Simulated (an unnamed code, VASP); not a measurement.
**Two plane-wave programs on SnBi3**

```xyz
4
Lattice="-2.3284 2.3284 5.0529 2.3284 -2.3284 5.0529 2.3284 2.3284 -5.0529" Properties=species:S:1:pos:R:3 pbc="T T T"
Sn    0.0000    0.0000    0.0000
Bi    0.0000    0.0000    5.0529
Bi    2.3284    0.0000    2.5264
Bi    0.0000    2.3284    2.5264
```

Change from the starting cell: strain -0.0750 x Voigt [0, 0, 1, 0, 0, 0], atoms carried along.

Alike in both runs: task single point; functional PBEsol; k mesh 14 × 14 × 14; occupations gaussian, width 0.15 eV; no spin polarisation.

|  | VASP | unnamed code |
| --- | --- | --- |
| version | VASP 6.6.1 | unnamed code |
| potentials or method | VASP PAW PBE potentials, release 64 (Sn_d, Bi_d) | scalar-relativistic, plane waves, PAW |
| plane-wave cutoff (eV) | 520 | 420 |
| valence electrons in the cell | 59 | 59 |

The unnamed code gave:

| Quantity | Value |
| --- | --- |
| gap on the k mesh at the Fermi level (eV) | none |
| pressure (GPa) | 5.0 |
| largest component of the traceless stress (GPa) | 0.15 |

**Question.** Estimate VASP's values.

**Answer.** gap on the k mesh at the Fermi level (eV): none; pressure (GPa): 4.9; largest component of the traceless stress (GPa): 0.14.

A gap of «none» marks a metal or a gap that the smearing closes. With one functional, cell and mesh, what is left measures potentials, basis and numerics.

Caveats: the PAW data sets were made with another functional, which shifts forces and pressure a little (VASP); spin-orbit coupling is left out, which moves the levels of the heavy elements.

Time and hardware:

- unnamed code: 28 s of wall time on 1 thread of an Intel Xeon 6975P-C (Granite Rapids), started by `dft run input.yaml --threads 1 --pin off --max-ram 2560MiB --backend cpu --events-out ev --progress --plain --runs-dir out`.

Each time is that of a single run on a shared host, so it is rough. A run may also have computed things that aren't shown. The unnamed code was a development build. These times show the scale of the cost.
